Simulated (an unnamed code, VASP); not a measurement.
## One calculation of LiCuAuO2, two programs

The input INCAR:

```
SYSTEM = LiCuAuO2
PREC = Accurate ; ENCUT = 520
EDIFF = 1E-7 ; ISMEAR = -1
SIGMA = 0.05 ; LREAL = .False.
LASPH = .True. ; NELM = 100
ALGO = Normal ; ISIF = 2
LWAVE = .False. ; LCHARG = .True.
GGA = PE ; LELF = .True.
LVHAR = .True. ; NBANDS = 26
```

The input KPOINTS:

```
regular mesh
0
Gamma
  9 9 4
  0 0 0
```

POSCAR

```
LiCuAuO2
1.0
    2.8351857308     -1.6558957482      0.0000000000
    2.8351857308      1.6558957482      0.0000000000
   -2.0377817712      0.0000000000      7.2875720081
Au Cu O Li
1 1 2 1
Direct
    0.9837460000      0.9837460000      0.9482990000
    0.5381130000      0.5381130000      0.6386720000
    0.8780830000      0.8780830000      0.6511660000
    0.0804940000      0.0804940000      0.2214780000
    0.4258140000      0.4258140000      0.2487190000
```

Contents of input.yaml:

```yaml
crystal:
  lattice:
    - [2.8351857308, -1.6558957482, 0.0]
    - [2.8351857308, 1.6558957482, 0.0]
    - [-2.0377817712, 0.0, 7.2875720081]
  atoms:
    - { symbol: Au, position: [0.983746, 0.983746, 0.948299] }
    - { symbol: Cu, position: [0.538113, 0.538113, 0.638672] }
    - { symbol: O, position: [0.878083, 0.878083, 0.651166] }
    - { symbol: O, position: [0.080494, 0.080494, 0.221478] }
    - { symbol: Li, position: [0.425814, 0.425814, 0.248719] }
hamiltonian:
  xc: pbe
  pseudopotentials: { kind: paw }
kpoints:
  mp_grid: { grid: [9, 9, 4] }
scf:
  occupations: { method: fermi_dirac, width: 0.05 }
output:
  forces: true
  stress: true
  eigenvalues: true
```

The cell comes from a database or a generator and needn't be the stable form of this composition.

Alike in both runs: task single point; functional PBE; k mesh 9 × 9 × 4; occupations fermi-dirac, width 0.05 eV; no spin polarisation.

|  | VASP | unnamed code |
| --- | --- | --- |
| version | VASP 6.6.1 | unnamed code |
| potentials or method | VASP PAW PBE potentials, release 64 (Au, Cu, O, Li_sv) | unnamed-code PAW |
| plane-wave cutoff (eV) | 520 | 420 |
| valence electrons in the cell | 37 | 53 |

VASP gave:

```
gap on the k mesh at the Fermi level (eV) : none
rms of the force components (eV/Å)        : 0.079
```

Task: Which values does the unnamed code return?

Result: gap on the k mesh at the Fermi level (eV): none; rms of the force components (eV/Å): 0.095.

Atom by atom the forces differ by 0.026 eV/Å (rms over components). A gap of «none» marks a metal or a gap that the smearing closes. The two sets of potentials don't hold the same shells in valence.

Caveats: an odd number of electrons without spin polarisation forces a metal; a magnetic or distorted state may lie lower; the run has no spin polarisation; semilocal functionals often make such compounds metallic where correlation or magnetic order opens a gap, which also shifts bond lengths. With open d or f shells a metallic result of PBE can be an artefact of self-interaction; +U or a hybrid may open a gap. The runs have no spin-orbit coupling, so splittings on Au are missing.

Run times:

|  | VASP | unnamed code |
| --- | --- | --- |
| wall time | not given | 9.5 s |
| run on | 1 core | 2 threads |
| processor | Intel Xeon 6975P-C (Granite Rapids) | Arm Neoverse V1 |
| launch command | `mpirun -np 1 vasp_std > vasp.out` | `dft run input.yaml --threads 2 --pin off --max-ram 5120MiB --backend cpu --events-out ev --progress --plain --runs-dir out` |

Each run was timed once on a shared host, so it is rough. A run may also have computed things that aren't shown. The unnamed code was a development build. These times show the scale of the cost.
